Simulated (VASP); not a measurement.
Set up this calculation in VASP 6.6.1, as the native input.

- Task: single point
- Functional: r2SCAN
- Potentials or basis: VASP PAW PBE potentials, release 64 (Ti_sv)
- Cutoff: 520 eV
- k mesh: 1 × 1 × 25
- Occupations: gaussian, width 0.05 eV
- Spin: collinear spin
- Starting moments: [1.5] μB
- Dipole correction: no
- Further INCAR settings: ALGO = Normal; EDIFF = 1e-06; NBANDS = 16

System: Ti, a wire with vacuum.

```xyz
1
Lattice="9.0000 0.0000 0.0000 0.0000 9.3000 0.0000 0.0000 0.0000 2.7389" Properties=species:S:1:pos:R:3 pbc="T T T"
Ti    4.5000    4.6500    0.0000
```

One way to write it, as run:

POSCAR

```
Ti
1.0
    9.0000000000      0.0000000000      0.0000000000
    0.0000000000      9.3000000000      0.0000000000
    0.0000000000      0.0000000000      2.7389497764
Ti
1
Direct
    0.5000000000      0.5000000000      0.0000000000
```

INCAR.step1

```
SYSTEM = Ti
ALGO = Normal
EDIFF = 1E-4
ENCUT = 520
GGA = PE
ISMEAR = 0
ISPIN = 2
LASPH = .TRUE.
LCHARG = .FALSE.
LMAXMIX = 4
LREAL = .FALSE.
LWAVE = .TRUE.
MAGMOM = 1.5
NBANDS = 16
NELM = 150
PREC = Accurate
SIGMA = 0.05
```

INCAR.step2

```
SYSTEM = Ti
ALGO = Normal
EDIFF = 1E-6
ENCUT = 520
ISIF = 2
ISMEAR = 0
ISPIN = 2
ISTART = 1
LASPH = .TRUE.
LCHARG = .FALSE.
LMAXMIX = 4
LMIXTAU = .TRUE.
LORBIT = 11
LREAL = .FALSE.
LWAVE = .FALSE.
MAGMOM = 1.5
METAGGA = R2SCAN
NBANDS = 16
NELM = 150
PREC = Accurate
SIGMA = 0.05
```

KPOINTS

```
k-points
0
G
  1 1 25
  0 0 0
```

Potentials or basis: VASP PAW PBE potentials, release 64 (Ti_sv).

Command:

```sh
$ cat potpaw_PBE.64/Ti_sv/POTCAR > POTCAR
$ cp INCAR.step1 INCAR
$ mpirun -np 1 vasp_std > vasp.out
$ cp INCAR.step2 INCAR
$ mpirun -np 1 vasp_std > vasp.out
```

It gave:

```
Net moment                                            : 3.12 μB per cell
Site moments                                          : Ti +2.04 μB
Valence electrons inside the program's atomic spheres : Ti 10.19
```

It took 10 min on 1 thread of Intel(R) Xeon(R) Platinum 8375C CPU @ 2.90GHz (Ice Lake) (shared host), peak memory 0.47 GiB.
